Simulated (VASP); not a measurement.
# YHg (Pm-3m) in VASP: notebook

The runs below take YHg through single point, with PBEsol+D4.

All numbers are computed with VASP 6.6.1; they aren't measurements. Logs are shortened: lines on timing, memory, paths and dates and some standing lists are left out, and cuts for length are marked.

## 1. The structure

It takes space group Pm-3m (No. 221, cubic). Conventional cell: a = 3.605 Å, b = 3.605 Å, c = 3.605 Å, α = 90.00°, β = 90.00°, γ = 90.00°. Y (site symmetry m-3m) has 8 Hg at 3.12 Å as nearest neighbours. Around Hg (site symmetry m-3m) lie 8 Y at 3.12 Å.

## 2. Single point, PBEsol+D4

Input file INCAR:

```
ALGO = Normal ; EDIFF = 1E-7
ENCUT = 520 ; GGA = PS
ISIF = 2 ; ISMEAR = -1
IVDW = 13 ; LASPH = True
LCHARG = False ; LREAL = False
LWAVE = False ; NBANDS = 18
NELM = 100 ; PREC = Accurate
SIGMA = 0.1
```

Input file KPOINTS:

```
k-points
0
Gamma
  6 6 6
```

Input file POSCAR:

```
YHg
1.0
    3.6048768801      0.0000000000      0.0000000000
    0.0000000000      3.6048768801      0.0000000000
    0.0000000000      0.0000000000      3.6048768801
Y Hg
1 1
Direct
    0.5000000000      0.5000000000      0.5000000000
    0.0000000000      0.0000000000      0.0000000000
```

Potentials or basis: VASP PAW PBE potentials, release 64 (Y_sv, Hg).

Command:

```sh
$ cat potpaw_PBE.64/Y_sv/POTCAR potpaw_PBE.64/Hg/POTCAR > POTCAR
$ mpirun -np 1 vasp_std > vasp.out
```

OUTCAR:

```text
EDIFF = 1E-7
   ENCUT = 520
   GGA = PS
   ISIF = 2
   ISMEAR = -1
   IVDW = 13
   LASPH = True
   LREAL = False
   NELM = 100
   PREC = Accurate

 ion  position               nearest neighbor table
   1  0.500  0.500  0.500-   2 3.12   2 3.12   2 3.12   2 3.12   2 3.12   2 3.12   2 3.12   2 3.12

   2  0.000  0.000  0.000-   1 3.12   1 3.12   1 3.12   1 3.12   1 3.12   1 3.12   1 3.12   1 3.12

  LATTYP: Found a simple cubic cell.
 ALAT       =     3.6048768801

  Lattice vectors:

 A1 = (   3.6048768801,   0.0000000000,   0.0000000000)
 A2 = (   0.0000000000,   3.6048768801,   0.0000000000)
 A3 = (   0.0000000000,   0.0000000000,   3.6048768801)

Analysis of symmetry for initial positions (statically):
=====================================================================
 Subroutine PRICEL returns:
 Original cell was already a primitive cell.

 Routine SETGRP: Setting up the symmetry group for a
 simple cubic supercell.

 Subroutine GETGRP returns: Found 48 space group operations
 (whereof 48 operations were pure point group operations)
 out of a pool of 48 trial point group operations.

The static configuration has the point symmetry O_h .

Analysis of symmetry for dynamics (positions and initial velocities):
=====================================================================
 Subroutine PRICEL returns:
 Original cell was already a primitive cell.

 Routine SETGRP: Setting up the symmetry group for a
 simple cubic supercell.

 Subroutine GETGRP returns: Found 48 space group operations
 (whereof 48 operations were pure point group operations)
 out of a pool of 48 trial point group operations.

The dynamic configuration has the point symmetry O_h .

 Subroutine INISYM returns: Found 48 space group operations
 (whereof 48 operations are pure point group operations),
 and found     1 'primitive' translations

----------------------------------------------------------------------------------------

                                     Primitive cell

  volume of cell :      46.8459

  direct lattice vectors                    reciprocal lattice vectors
     3.604876880  0.000000000  0.000000000     0.277401984  0.000000000  0.000000000
     0.000000000  3.604876880  0.000000000     0.000000000  0.277401984  0.000000000
     0.000000000  0.000000000  3.604876880     0.000000000  0.000000000  0.277401984

  length of vectors
     3.604876880  3.604876880  3.604876880     0.277401984  0.277401984  0.277401984

  position of ions in fractional coordinates (direct lattice)
     0.500000000  0.500000000  0.500000000
     0.000000000  0.000000000  0.000000000

  ion indices of the primitive-cell ions
   primitive index   ion index
                 1           1
                 2           2

----------------------------------------------------------------------------------------

 KPOINTS: k-points

Automatic generation of k-mesh.
 Grid dimensions read from file:
 generate k-points for:    6    6    6

 Generating k-lattice:

  Cartesian coordinates                     Fractional coordinates (reciprocal lattice)
     0.046233664  0.000000000  0.000000000     0.166666667  0.000000000  0.000000000
     0.000000000  0.046233664  0.000000000     0.000000000  0.166666667  0.000000000
     0.000000000  0.000000000  0.046233664     0.000000000  0.000000000  0.166666667

  Length of vectors
     0.046233664  0.046233664  0.046233664

  Shift w.r.t. Gamma in fractional coordinates (k-lattice)
     0.000000000  0.000000000  0.000000000

 Subroutine IBZKPT returns following result:
 ===========================================

 Found     20 irreducible k-points:

 Following reciprocal coordinates:
            Coordinates               Weight
  0.000000  0.000000  0.000000      1.000000
  0.166667  0.000000  0.000000      6.000000
  0.333333  0.000000  0.000000      6.000000
  0.500000  0.000000  0.000000      3.000000
  0.166667  0.166667  0.000000     12.000000
  0.333333  0.166667  0.000000     24.000000
[... 12 lines left out ...]
  0.500000  0.500000  0.333333      6.000000
  0.500000  0.500000  0.500000      1.000000
   k-points           NKPTS =     20   k-points in BZ     NKDIM =     20   number of bands    NBANDS=     18
   number of dos      NEDOS =    301   number of ions     NIONS =      2
   total plane-waves  NPLWV =  21952
   dimension x,y,z NGX =    28 NGY =   28 NGZ =   28
   dimension x,y,z NGXF=    56 NGYF=   56 NGZF=   56
   ions per type =               1   1
   NGX,Y,Z   is equivalent  to a cutoff of  12.91, 12.91, 12.91 a.u.
   NGXF,Y,Z  is equivalent  to a cutoff of  25.83, 25.83, 25.83 a.u.
 SYSTEM =  unknown system
   PREC   = accura    normal or accurate (medium, high low for compatibility)
   ISTART =      0    job   : 0-new  1-cont  2-samecut
   ICHARG =      2    charge: 1-file 2-atom 10-const
   ISPIN  =      1    spin polarized calculation?
   LNONCOLLINEAR =      F non collinear calculations
   LSORBIT =      F    spin-orbit coupling
   LASPH  =      T    aspherical Exc in radial PAW
   ENCUT  =  520.0 eV  38.22 Ry    6.18 a.u.   6.70  6.70  6.70*2*pi/ulx,y,z
   NELM   =    100;   NELMIN=  2; NELMDL= -5     # of ELM steps
   EDIFF  = 0.1E-06   stopping-criterion for ELM
   LREAL  =      F    real-space projection
   EDIFFG = 0.1E-05   stopping-criterion for IOM
   NSW    =      0    number of steps for IOM
   IBRION =     -1    ionic relax: 0-MD 1-quasi-New 2-CG
   NFREE  =      0    steps in history (QN), initial steepest desc. (CG)
   ISIF   =      2    stress and relaxation
   ISYM   =      2    0-nonsym 1-usesym 2-fastsym
   POTIM  = 0.5000    time-step for ionic-motion
   TEBEG  =    0.0;   TEEND  =   0.0 temperature during run
   PSTRESS=    0.0 pullay stress
   NELECT =      23.0000    total number of electrons
   NUPDOWN=      -1.0000    fix difference up-down
   EMIN   =  10.00;   EMAX   =-10.00  energy-range for DOS
   EFERMI =   0.00;   METHOD = LEGACY
   ISMEAR =    -1;   SIGMA  =   0.10  broadening in eV -4-tet -1-fermi 0-gaus
   EFERMI_NEDOS =   21; number of points for ismear=-14 and -15
   IALGO  =     38    algorithm
   IMIX   =      4    mixing-type and parameters
     AMIX     =   0.40;   BMIX     =  1.00
     AMIX_MAG =   1.60;   BMIX_MAG =  1.00
  volume/ion in A,a.u.               =      23.42       158.07
  Fermi-wavevector in a.u.,A,eV,Ry     =   1.291498  2.440577 22.694063  1.667967
  Thomas-Fermi vector in A             =   2.423264
   LORBIT       =      0    0 simple, 1 ext, 2 COOP (PROOUT), +10 PAW based schemes
   GGA     = PS    functional components
   LHFCALC =     F    Hartree Fock is set to
   AEXX    =    0.0000 exact exchange contribution
   IVDW    =    13    specifies the selected vdW correction
   LEPSILON=     F    determine dielectric tensor
   LRPA    =     F    only Hartree local field effects (RPA)
 non-spin polarized calculation
  energy-cutoff  :      520.00
  volume of cell :       46.85
 maximum number of plane-waves:      1328
 NGX is ok and might be reduce to    28
   NGX = 13   NGY = 13   NGZ = 13

 number of electron      22.9999995 magnetization

 Free energy of the ion-electron system (eV)
  ---------------------------------------------------
  ext. energy  EPLUGINS =         0.00000000
  ---------------------------------------------------
  free energy    TOTEN  =        -8.63048331 eV

  energy without entropy =       -8.56135404  energy(sigma->0) =       -8.59591868

 E-fermi :   4.3584     XC(G=0): -11.0595

 val. band max:        4.3413592895   @ k =   0.5000   0.3333   0.0000
 cond. band min:       4.3601641741   @ k =   0.3333   0.0000   0.0000
 fundamental gap:      0.0188048846
 Fermi energy:         4.3583858622

 k-point     1 :       0.0000    0.0000    0.0000
  band No.  band energies     occupation
      1     -38.5386      2.00000
      2     -18.4433      2.00000
      3     -18.4433      2.00000
      4     -18.4433      2.00000
      5      -4.0221      2.00000
      6      -3.7099      2.00000
[... 10 lines left out ...]
     17       9.0086      0.00000
     18       9.0086      0.00000

 k-point     2 :       0.1667    0.0000    0.0000
  band No.  band energies     occupation
      1     -38.5330      2.00000
      2     -18.5306      2.00000
      3     -18.4380      2.00000
      4     -18.4380      2.00000
      5      -3.6735      2.00000
      6      -3.6645      2.00000
[... 10 lines left out ...]
     17      10.9014      0.00000
     18      10.9014      0.00000

 k-point     3 :       0.3333    0.0000    0.0000
  band No.  band energies     occupation
      1     -38.5217      2.00000
      2     -18.6998      2.00000
      3     -18.4272      2.00000
      4     -18.4272      2.00000
      5      -3.5706      2.00000
      6      -3.3763      2.00000
[... 10 lines left out ...]
     17      13.3115      0.00000
     18      13.3115      0.00000

 k-point     4 :       0.5000    0.0000    0.0000
  band No.  band energies     occupation
      1     -38.5160      2.00000
      2     -18.7820      2.00000
      3     -18.4219      2.00000
      4     -18.4219      2.00000
      5      -3.5220      2.00000
      6      -3.2527      2.00000
[... 291 lines left out ...]
      4     -18.6221      2.00000
      5      -3.4881      2.00000
      6      -3.3349      2.00000
[... 10 lines left out ...]
     17      10.0881      0.00000
     18      13.0637      0.00000

 k-point    19 :       0.5000    0.5000    0.3333
  band No.  band energies     occupation
      1     -38.4797      2.00000
      2     -18.6968      2.00000
      3     -18.6968      2.00000
      4     -18.6161      2.00000
      5      -3.4500      2.00000
      6      -3.3589      2.00000
[... 10 lines left out ...]
     17       9.5846      0.00000
     18      11.2718      0.00000

 k-point    20 :       0.5000    0.5000    0.5000
  band No.  band energies     occupation
      1     -38.4744      2.00000
      2     -18.6903      2.00000
      3     -18.6903      2.00000
      4     -18.6903      2.00000
      5      -3.3671      2.00000
      6      -3.3671      2.00000
[... 10 lines left out ...]
     17      10.1620      0.00000
     18      10.1620      0.00000

------------------------ aborting loop because EDIFF is reached ----------------------------------------

  DFT-D4 for vdW energy calculation

  Edisp (eV):   -0.46722

  FORCE on cell =-STRESS in cart. coord.  units (eV):
  Direction    XX          YY          ZZ          XY          YZ          ZX
  --------------------------------------------------------------------------------------
  -------------------------------------------------------------------------------------
  Total       0.69711     0.69711     0.69711     0.00000     0.00000     0.00000
  in kB      23.84180    23.84180    23.84180     0.00000     0.00000     0.00000
  external pressure =       23.84 kB  Pullay stress =        0.00 kB

 VOLUME and BASIS-vectors are now :
 -----------------------------------------------------------------------------
  energy-cutoff  :      520.00
  volume of cell :       46.85
      direct lattice vectors                 reciprocal lattice vectors
     3.604876880  0.000000000  0.000000000     0.277401984  0.000000000  0.000000000
     0.000000000  3.604876880  0.000000000     0.000000000  0.277401984  0.000000000
     0.000000000  0.000000000  3.604876880     0.000000000  0.000000000  0.277401984

 POSITION                                       TOTAL-FORCE (eV/Angst)
 -----------------------------------------------------------------------------------
      1.80244      1.80244      1.80244         0.000000      0.000000      0.000000
      0.00000      0.00000      0.00000         0.000000      0.000000      0.000000
 -----------------------------------------------------------------------------------
    total drift:                               -0.000000      0.000000      0.000000

  FREE ENERGIE OF THE ION-ELECTRON SYSTEM (eV)
  ---------------------------------------------------
  free  energy   TOTEN  =        -9.0977061818 eV

  energy  without entropy=       -9.0285769141  energy(sigma->0) =       -9.06314155
```

Run time: 16 s. Hardware: 1 thread of Intel Xeon Platinum 8488C (Sapphire Rapids), shared host; peak memory 0.17 GiB.

What came out:

```yaml
Free_energy: -9.0977 eV
Pressure: 2.4 GPa
Band_gap_on_the_k_mesh: none (metal or under the smearing width)
Dispersion_energy_per_atom: -0.234 eV
```

Levels at points of the mesh, in eV from the Fermi level:
| k point | band 9 | band 10 | band 11 | band 12 | band 13 | band 14 | band 15 | band 16 |
| --- | --- | --- | --- | --- | --- | --- | --- | --- |
| (0.00, 0.00, 0.00) | -7.38 | -7.38 | 0.24 | 0.24 | 4.09 | 4.09 | 4.09 | 4.65 |
| (0.50, 0.00, 0.00) | -7.31 | -5.09 | -3.85 | -0.08 | 1.03 | 1.03 | 3.80 | 5.15 |
| (0.50, 0.50, 0.00) | -6.92 | -4.71 | -0.57 | -0.57 | 0.58 | 3.08 | 3.08 | 5.12 |
| (0.50, 0.50, 0.50) | -6.90 | -2.24 | -2.24 | -2.24 | -1.89 | 5.26 | 5.26 | 5.80 |

Caveat: the PAW data sets were made with another functional, which shifts forces and pressure a little; pairwise dispersion overbinds metals, which lowers pressure and volume. The run has no spin-orbit coupling, so splittings on Hg are missing.

## 3. Single point, PBEsol+D4

This run uses another cell than the first one, of 23.92 Å³/atom, 1.021 times its volume.

Input file INCAR:

```
PREC     = Accurate       # precision mode
ENCUT    = 520            # plane-wave cutoff, eV
EDIFF    = 1E-7           # SCF threshold, eV
ISMEAR   = -1             # smearing method
SIGMA    = 0.1            # smearing width, eV
LREAL    = False          # projectors in reciprocal space
LASPH    = True           # aspherical terms in the spheres
NELM     = 100            # most SCF steps
ALGO     = Normal         # electronic algorithm
ISIF     = 2              # what is computed and relaxed
LWAVE    = False          # write WAVECAR
LCHARG   = False          # write CHGCAR
GGA      = PS             # functional
IVDW     = 13             # dispersion correction
NBANDS   = 18             # bands
```

Input file KPOINTS:

```
Automatic mesh
0
Gamma
  6 6 6
```

Input file POSCAR:

```
YHg
1.0
    3.6302641734      0.0000000000      0.0000000000
    0.0000000000      3.6302641734      0.0000000000
    0.0000000000      0.0000000000      3.6302641734
Y Hg
1 1
Direct
    0.5000000000      0.5000000000      0.5000000000
    0.0000000000      0.0000000000      0.0000000000
```

Potentials or basis: VASP PAW PBE potentials, release 64 (Y_sv, Hg).

Command:

```sh
$ cat potpaw_PBE.64/Y_sv/POTCAR potpaw_PBE.64/Hg/POTCAR > POTCAR
$ mpirun -np 1 vasp_std > vasp.out
```

It took 17 s on 1 thread of Intel Xeon Platinum 8488C (Sapphire Rapids), shared host; peak memory 0.18 GiB.

It converged, with:

| Quantity | Value |
| --- | --- |
| Free energy | -9.1072 eV |
| Pressure | 0.6 GPa |
| Band gap on the k mesh | none (metal or under the smearing width) |
| Dispersion energy per atom | -0.229 eV |

Levels at points of the mesh, in eV from the Fermi level:
```tsv
k point	band 10	band 11	band 12	band 13	band 14	band 15
(0.00, 0.00, 0.00)	-7.33	0.24	0.24	4.00	4.00	4.00
(0.50, 0.00, 0.00)	-5.08	-3.80	-0.05	1.03	1.03	3.73
(0.50, 0.50, 0.00)	-4.67	-0.58	-0.58	0.55	3.00	3.00
(0.50, 0.50, 0.50)	-2.17	-2.17	-2.17	-1.92	5.14	5.14
```

Caveat: the PAW data sets were made with another functional, which shifts forces and pressure a little; pairwise dispersion overbinds metals, which lowers pressure and volume. The run has no spin-orbit coupling, so splittings on Hg are missing.
